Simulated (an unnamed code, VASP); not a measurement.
**SiO2: VASP beside the unnamed code**

Aim: how closely do two programs agree when they are given the same cell, functional and k mesh? The cell is taken from a series of runs on this material, whose earlier steps may have relaxed, scaled, displaced or heated it; both programs get it as it stands.

Program: the unnamed code. Level of theory: plane waves, with VASP 6.6.1 beside it; PBEsol. Results are calculated unless marked as measured.

## 1. The starting structure

The structure is tetragonal, space group P4_2/mnm (No. 136). The conventional cell has a = 4.195 Å, b = 4.195 Å, c = 2.678 Å, α = 90.00°, β = 90.00°, γ = 90.00°. Nearest to Si lie 6 O at 1.77 to 1.82 Å. O has 3 Si at 1.77 to 1.82 Å nearest. Farther neighbours and most contacts between anions are not listed.

As a file:

```cif
data_structure
_symmetry_space_group_name_H-M 'P4_2/mnm'
_symmetry_Int_Tables_number 136
_cell_length_a 4.1946
_cell_length_b 4.1946
_cell_length_c 2.6781
_cell_angle_alpha 90.000
_cell_angle_beta 90.000
_cell_angle_gamma 90.000
_cell_volume 47.12
loop_
_atom_site_label
_atom_site_type_symbol
_atom_site_symmetry_multiplicity
_atom_site_Wyckoff_symbol
_atom_site_fract_x
_atom_site_fract_y
_atom_site_fract_z
_atom_site_occupancy
Si1 Si 2 a 0.50000 0.50000 0.50000 1
O1 O 4 f 0.69394 0.69394 0.00000 1
```

## 2. The unnamed code: relaxation of cell and atoms, PBEsol

The unnamed code runs on its PAW soft_1 files.

The relaxed volume is the usual yardstick between codes: in a stiff, nearly cubic crystal its relative difference is about their pressure difference at one cell divided by the bulk modulus.

File input.yaml:

```yaml
crystal:
  lattice:
    - [4.1945643031, 0.0, 0.0]
    - [0.0, 4.1945643031, 0.0]
    - [0.0, 0.0, 2.678054198]
  atoms:
    - { symbol: Si, position: [0.5, 0.5, 0.5] }
    - { symbol: Si, position: [0.0, 0.0, 0.0] }
    - { symbol: O, position: [0.6939370984, 0.6939370984, 0.0] }
    - { symbol: O, position: [0.1939370984, 0.8060629016, 0.5] }
    - { symbol: O, position: [0.3060629016, 0.3060629016, 0.0] }
    - { symbol: O, position: [0.8060629016, 0.1939370984, 0.5] }
kpoints:
  mp_grid: { grid: [6, 6, 8] }
hamiltonian:
  xc: pbesol
  pseudopotentials: { kind: paw, paw: { folder: soft_1 }, xc_functional: pbe }
scf:
  occupations: { method: fixed }
output:
  forces: true
  stress: true
  eigenvalues: true
  write_density: true
  write_potential: true
  elf: true
  volumetric_format: npy
basis:
  ecutwfc: 600.0
relax:
  adjacent_minimum: "off"
  f_tol: 0.001
  max_steps: 60
  cell: { stress_tol: 0.01 }
```

On the command line:

```console
dft run input.yaml --threads 4 --pin off --max-ram 16384MiB --backend cpu --events-out ev --progress --plain --runs-dir out
```

Numbers of over 12 decimals in the logs are rounded to 6 here.

The program printed:

```text
Engine: dft, aarch64-unknown-linux-gnu
Pseudopotentials: kind: paw
Pseudopotential: Si, paw, valence charge 4, recommended cutoff 420 eV (normal), soft_1/Si.paw
Pseudopotential: O, paw, valence charge 6, recommended cutoff 420 eV (normal), soft_1/O.paw
Functional definition: PBEsol
  exchange = pbesol_x
  correlation = pbesol_c
Crystal: 6 atoms, lattice volume = 47.119 Å³
Basis set: ecut = 600 eV, 1551 PW (Γ), exchange–correlation on 72×72×48 points (8 copies of the dense FFT grid, shifted against one another)
Bands: 22, of which v1, the nominal top of the filled ones, is band 16 counted from 1 (15 counted from 0)
Symmetry: 16 space group operations
Space group: P42/mnm (ITA 136), of the structure as read, at distance tolerance 3.6e-5 Å
k-points: 50 of 288
Non-local potential: Si, projectors of the file, l = 0: 2, l = 1: 2, l = 2: 1
Non-local potential: O, projectors of the file, l = 0: 2, l = 1: 2, l = 2: 1
PAW form: soft (Blöchl's): semilocal exchange-correlation on the pseudo side does not see the compensation charge
PAW frozen core: Si, regenerated for the run's functional, and the local potential with it (the file was generated under x = pbe(κ = 0.804, μ = 0.219515), c = pbe(β = 0.066725))
PAW frozen core: O, regenerated for the run's functional, and the local potential with it (the file was generated under x = pbe(κ = 0.804, μ = 0.219515), c = pbe(β = 0.066725))
PAW one-centre angular grid: Si, 110 points (default); XC on 64 Gauss nodes
PAW one-centre angular grid: O, 110 points (default); XC on 64 Gauss nodes
Initial density: superposition of atomic densities (chi_scale 0.1, normalization cell, long waves kept (reshape's long-wave potential 0.00 eV rms))
Initial wavefunctions: pseudopotential atomic-orbital guess
Functional: x = pbesol(κ = 0.804, μ = 0.123457), c = pbesol(β = 0.046)
SCF iter   1: F=—  HF=-3494.737802 eV  |F-HF|=—  |Δ(HF+E_count)|=         —  Δρ=1.34e-1  dr2=6.89e0  ethr=3.10e-3  ⟨swp⟩=4.3  Hψ=4971  notcnv=0  defer=197
preconditioner: auto → none  [insulator: Δε(μ)=6.432 eV  Ē_g=19.357 eV  n_scr=10 (ndim 8)  ℏωp=30.6 eV  f_vac=0.000  ε∞_Penn≈3.5]
SCF iter   2: F=—  HF=-3492.986094 eV  |F-HF|=—  |Δ(HF+E_count)|=    1.75e0  Δρ=6.23e-2  dr2=6.64e-1  ethr=3.10e-3  ⟨swp⟩=3.0  Hψ=2632  notcnv=0  defer=181
SCF iter   3: F=—  HF=-3492.845371 eV  |F-HF|=—  |Δ(HF+E_count)|=   1.41e-1  Δρ=2.25e-2  dr2=8.51e-2  ethr=2.07e-3  ⟨swp⟩=2.3  Hψ=1906  notcnv=0  defer=199
SCF iter   4: F=—  HF=-3492.861246 eV  |F-HF|=—  |Δ(HF+E_count)|=   1.59e-2  Δρ=1.88e-3  dr2=6.94e-4  ethr=2.66e-4  ⟨swp⟩=2.0  Hψ=1252  notcnv=0  defer=200
SCF iter   5: F=—  HF=-3492.861625 eV  |F-HF|=—  |Δ(HF+E_count)|=   3.78e-4  Δρ=2.17e-4  dr2=6.97e-6  ethr=2.17e-6  ⟨swp⟩=2.1  Hψ=1769  notcnv=0  defer=200
SCF iter   6: F=—  HF=-3492.861633 eV  |F-HF|=—  |Δ(HF+E_count)|=   8.24e-6  Δρ=3.20e-5  dr2=3.04e-7  ethr=2.18e-8  ⟨swp⟩=2.0  Hψ=1839  notcnv=0  defer=93
SCF iter   7: F=-3492.861633 eV  HF=-3492.861633 eV  |F-HF|=1.51e-10  |Δ(HF+E_count)|=   5.66e-8  Δρ=3.39e-6  dr2=2.44e-9  ethr=3.13e-10  ⟨swp⟩=15.5  Hψ=9066  notcnv=0
SCF 1 converged in 7 iterations: F = -3492.861633 eV  dr2 = 2.44e-9
  greatest PAW one-centre occupation: 0.857 electrons in one spin orbital (limit 2), on the O atom at site 4 (counted from 0), in its partial waves of l = 0
relax step   1: F+E_penalty+E_count = -3492.86163270 eV  Δ(F+E_penalty+E_count) = +0.000e0 eV  max|allowed force component| = 1.870e-5 eV/Å  Δτ_max = 0.0000 Å  P = -0.001 GPa  Ω = 47.119 Å³  (7 SCF iters, dr2 threshold 1.00e-7 eV, accepted)
Initial density: handed on by an earlier stage of this run
Initial wavefunctions: pseudopotential atomic-orbital guess (no wavefunctions were taken with the density)
iter 1 solved again at ethr=6.43e-8 eV; its pass at ethr=3.10e-3 eV (dr2=2.06e-5 eV) is discarded
SCF iter   1: F=—  HF=-3492.861637 eV  |F-HF|=—  |Δ(HF+E_count)|=         —  Δρ=3.57e-6  dr2=2.59e-9  ethr=6.43e-8  ⟨swp⟩=3.4  Hψ=8334  notcnv=0  defer=200
eigensolver tolerance schedule: the retry pair's looser diagonalisation over-reported the residual by 7941.30 of it (diagonalisation noise at 0.20 of the residual, at the tolerance the schedule requests for it); recorded, not acted on — ethr = c·dr2/N_el stays at c = 1.0e-1
preconditioner: auto → none  [insulator: Δε(μ)=5.364 eV  Ē_g=18.530 eV  n_scr=10 (ndim 8)  ℏωp=30.6 eV  f_vac=0.000  ε∞_Penn≈3.7]
SCF iter   2: F=—  HF=-3492.861633 eV  |F-HF|=—  |Δ(HF+E_count)|=   4.19e-6  Δρ=1.45e-6  dr2=5.45e-10  ethr=8.09e-12  ⟨swp⟩=3.0  Hψ=2308  notcnv=0  defer=192
SCF iter   3: F=—  HF=-3492.861633 eV  |F-HF|=—  |Δ(HF+E_count)|=  2.22e-10  Δρ=7.54e-7  dr2=1.03e-10  ethr=1.70e-12  ⟨swp⟩=2.1  Hψ=1604  notcnv=0  defer=192
SCF iter   4: F=-3492.861633 eV  HF=-3492.861633 eV  |F-HF|=1.36e-12  |Δ(HF+E_count)|=  1.06e-10  Δρ=9.22e-8  dr2=1.78e-12  ethr=1.00e-12  ⟨swp⟩=10.6  Hψ=7620  notcnv=0
SCF 2 converged in 4 iterations: F = -3492.861633 eV  dr2 = 1.78e-12
relax step   2: F+E_penalty+E_count = -3492.86163270 eV  Δ(F+E_penalty+E_count) = -6.394e-10 eV  max|allowed force component| = 1.057e-5 eV/Å  Δτ_max = 0.0000 Å  P = -0.002 GPa  Ω = 47.119 Å³  stress off target by 1.86e-3 GPa  SCF on the basis re-selected at this cell (its energy is not comparable with the rows above)  (4 SCF iters)
basis re-selected at this cell: Δ(F+E_penalty+E_count) = -6.394e-10 eV, ΔP = -0.000 GPa vs the last step (what re-selecting the basis moved, of the pressure what is left beyond the Pulay correction that the steps carried, after the strain that the cell walked since its last selection, with what the two solves' SCF thresholds leave and, on support functions, any second-order correction that the steps lacked; it is no  [...]
SCF converged after 4 iterations
Free energy (F): -3492.861633 eV
Harris-Foulkes:  -3492.861633 eV  (|F-HF|=1.36e-12)
Internal energy: -3492.861633 eV  (E = F + TS)
E sigma→0 (E₀):  -3492.861633 eV
Fermi energy:    10.275492 eV
--- Per-component energies (eV) ---
  E_band       = 57.545540
  E_kinetic    = 783.324220
  E_local      = -1206.357440  (includes V_loc(G=0)·N_el)
  E_nonlocal   = 251.612429
  E_hartree    = 438.878063
  E_xc         = -400.583005
  E_vxc        = -467.063686  (∫ρ·V_xc dr)
  E_paw        = -1627.393194  (= ΣΔE_a)
  E_vpaw       = -181.726956  (= ΣTr[D̂ρ^β])
  E_aug_tail   = 0.000814  (compensation charges beyond the density's cutoff)
  E_ewald      = -1732.547792
  E_core_change = 0.204273  (= ΣΔE_core)
  E_smearing   = -0.000000  (= −TS)
  E_closure    = -0.000000  (closes the sum)
  Σ components = -3492.861633   (vs F -3492.861633, Δ=0.00e0)
--- Forces (eV/Å), atoms counted from 1 ---
  atom   1  Si     0.00000000     0.00000000     0.00000000
  atom   2  Si     0.00000000     0.00000000     0.00000000
  atom   3  O     -0.00001057    -0.00001057    -0.00000000
  atom   4  O     -0.00001057     0.00001057    -0.00000000
  atom   5  O      0.00001057     0.00001057     0.00000000
  atom   6  O      0.00001057    -0.00001057     0.00000000
  max |Σ_I F_I| component: 2.17e-18 eV/Å
--- Stress (GPa, compression-positive) ---
       -0.001363       0.000000       0.000000
        0.000000      -0.001363       0.000000
        0.000000       0.000000      -0.001858
  P = ⅓ Tr σ = -0.0015 GPa (-0.015 kbar)
--- Band table (eV; the first three rows and the last of 50) ---
  k-point 0: bands = [... 12 lower, 7.7570, 9.3934, 9.3934, 10.2755, 15.6399, 16.7790, 18.5398, 18.5398, ... 2 higher]
  k-point 1: bands = [... 12 lower, 7.0363, 9.2428, 9.2428, 10.0859, 16.3780, 17.8672, 19.4270, 19.4270, ... 2 higher]
  k-point 2: bands = [... 12 lower, 5.8715, 8.7658, 8.7658, 9.4833, 17.5514, 19.9139, 20.1924, 21.2929, ... 2 higher]
  k-point 49: bands = [... 12 lower, 8.5126, 8.5126, 8.7293, 8.7293, 17.2534, 17.2534, 21.0234, 21.0234, ... 2 higher]
--- Relaxed structure (1 steps of the walk, 1 accepted, 1 SCFs on fresh bases) ---
  F+E_penalty+E_count = -3492.86163270 eV   max|allowed force component| = 1.057e-5 eV/Å   (the final SCF, on the basis selected at the relaxed cell)
  cell:  # Å, volume = 47.1187 Å³
    - [4.1945643031, 0.0, 0.0]
    - [0.0, 4.1945643031, 0.0]
    - [0.0, 0.0, 2.678054198]
  atoms:
    - { symbol: Si, position: [0.5, 0.5, 0.500000] }
    - { symbol: Si, position: [0.0, 0.0, 0.0] }
    - { symbol: O, position: [0.6939370984, 0.6939370984, 0.0] }
    - { symbol: O, position: [0.193937, 0.806063, 0.500000] }
    - { symbol: O, position: [0.3060629016, 0.3060629016, 0.0] }
    - { symbol: O, position: [0.806063, 0.193937, 0.500000] }
```

Elapsed: 3.4 s, on 4 threads of Arm Neoverse V1, shared host; peak memory 0.4 GiB.

The column dr2 measures how far the density is from self-consistency, as an energy; F and HF (Harris–Foulkes) agree once it is small.

## 3. VASP: relaxation of cell and atoms, PBEsol

The same cell, functional and mesh now go to VASP, with its own data sets.

Lines of VASP's logs that name or quote its potential files are left out.

File INCAR:

```
SYSTEM = SiO2
PREC = Accurate
ENCUT = 600
EDIFF = 1E-07
NELM = 120
ISMEAR = 0
SIGMA = 0.01
LREAL = .FALSE.
ALGO = Normal
GGA = PS
NBANDS = 22
LORBIT = 11
LWAVE = .FALSE.
LCHARG = .FALSE.
ISIF = 3
IBRION = 2
NSW = 80
EDIFFG = -0.005
LASPH = .TRUE.
GGA_COMPAT = .FALSE.
NELMIN = 4
EFERMI = MIDGAP
KPAR = 2
```

File POSCAR:

```
SiO2
1.0
    4.1945640000      0.0000000000      0.0000000000
    0.0000000000      4.1945640000      0.0000000000
    0.0000000000      0.0000000000      2.6780540000
Si O
2 4
Direct
    0.5000000000      0.5000000000      0.5000000000
    0.0000000000      0.0000000000      0.0000000000
    0.6939372006      0.6939372006      0.0000000000
    0.1939372006      0.8060630378      0.5000000000
    0.3060630378      0.3060630378      0.0000000000
    0.8060630378      0.1939372006      0.5000000000
```

File KPOINTS:

```
Automatic mesh
0
Gamma
6 6 8
0 0 0
```

Potentials, in the order of the species: Si and O (PBE family, release 64).

On the command line:

```console
mpirun -np 2 vasp_std
```

The program printed:

```text
[banner, memory and clock lines left out]
running    2 mpi-ranks, on    1 nodes
 distrk:  each k-point on    1 cores,    2 groups
 distr:  one band on    1 cores,    1 groups

 POSCAR found type information on POSCAR SiO
 POSCAR found :  2 types and       6 ions
|                                                                             |
|               ----> ADVICE to this user running VASP <----                  |
|                                                                             |
|     You enforced a specific xc type in the INCAR file but a different       |
|     [... a line on the potential file left out ...]
|     I HOPE YOU KNOW WHAT YOU ARE DOING!                                     |
|                                                                             |

 LDA part: xc-table for (Slater+PW92), standard interpolation
 POSCAR, INCAR and KPOINTS ok, starting setup
 FFT: planning ... GRIDC
 FFT: planning ... GRID_SOFT
 FFT: planning ... GRID
 WAVECAR not read
 entering main loop
       N       E                     dE             d eps       ncg     rms          rms(c)
DAV:   1     0.164467262353E+03    0.16447E+03   -0.19478E+04  2216   0.157E+03
DAV:   2    -0.458168227995E+02   -0.21028E+03   -0.20127E+03  2912   0.320E+02
DAV:   3    -0.531330290575E+02   -0.73162E+01   -0.72910E+01  2788   0.604E+01
DAV:   4    -0.531850627435E+02   -0.52034E-01   -0.52006E-01  2722   0.585E+00
DAV:   5    -0.531855444943E+02   -0.48175E-03   -0.48170E-03  2752   0.545E-01    0.169E+01
DAV:   6    -0.490343068921E+02    0.41512E+01   -0.14389E+01  2608   0.257E+01    0.800E+00
DAV:   7    -0.490074161230E+02    0.26891E-01   -0.48619E-01  2614   0.456E+00    0.297E+00
DAV:   8    -0.489979033916E+02    0.95127E-02   -0.17965E-02  2632   0.132E+00    0.993E-01
DAV:   9    -0.489980570589E+02   -0.15367E-03   -0.46788E-03  2680   0.677E-01    0.262E-01
DAV:  10    -0.489981611116E+02   -0.10405E-03   -0.38896E-04  2638   0.159E-01    0.401E-02
DAV:  11    -0.489981385223E+02    0.22589E-04   -0.87195E-05  2734   0.690E-02    0.811E-03
DAV:  12    -0.489981386773E+02   -0.15494E-06   -0.61759E-06  2542   0.180E-02    0.345E-03
DAV:  13    -0.489981386487E+02    0.28581E-07   -0.78310E-07  2728   0.668E-03
   1 F= -.48998139E+02 E0= -.48998139E+02  d E =-.489981E+02
[...]
2 F= -.48998213E+02 E0= -.48998213E+02  d E =-.747973E-04
[...]
3 F= -.48998399E+02 E0= -.48998399E+02  d E =-.260004E-03
 curvature:  -0.27 expect dE=-0.465E-04 dE for cont linesearch -0.369E-07
 trial: gam= 0.16371 g(F)=  0.141E-05 g(S)=  0.168E-03 ort = 0.114E-04 (trialstep = 0.908E+00)
 search vector abs. value=  0.200E-03
 bond charge predicted
       N       E                     dE             d eps       ncg     rms          rms(c)
DAV:   1    -0.489987177141E+02   -0.31911E-03   -0.16539E-02  2530   0.104E+00    0.114E-01
DAV:   2    -0.489985246234E+02    0.19309E-03   -0.64704E-04  2620   0.196E-01    0.459E-02
DAV:   3    -0.489984818172E+02    0.42806E-04   -0.81668E-05  2668   0.679E-02    0.157E-02
DAV:   4    -0.489984751864E+02    0.66308E-05   -0.15317E-05  2698   0.305E-02    0.425E-03
DAV:   5    -0.489984750726E+02    0.11378E-06   -0.18617E-06  2668   0.103E-02    0.220E-03
DAV:   6    -0.489984751272E+02   -0.54562E-07   -0.36018E-08  1442   0.154E-03
   4 F= -.48998475E+02 E0= -.48998475E+02  d E =-.764749E-04
 trial-energy change:   -0.000076  1 .order   -0.000075   -0.000156    0.000006
 step:   0.8769(harm=  0.8753)  dis= 0.00026  next Energy=   -48.998475 (dE=-0.766E-04)
 reached required accuracy - stopping structural energy minimisation
```

(Continued in part 2 of 2.)

[Lines on the potential files, build, host, timing and source positions are cut from VASP's logs without a mark.]

[Logs are printed without paths, hosts, clocks, repeated set-up lines and the standing remarks that a program may print on its own settings, such as how far it seeks lower states.]

[Hosts, paths, dates, database ids (printed as entryN), source tags and the programs' standing remarks are cut or masked in the printed files.]

[VASP runs that did not converge can be left out without a line of their own.]
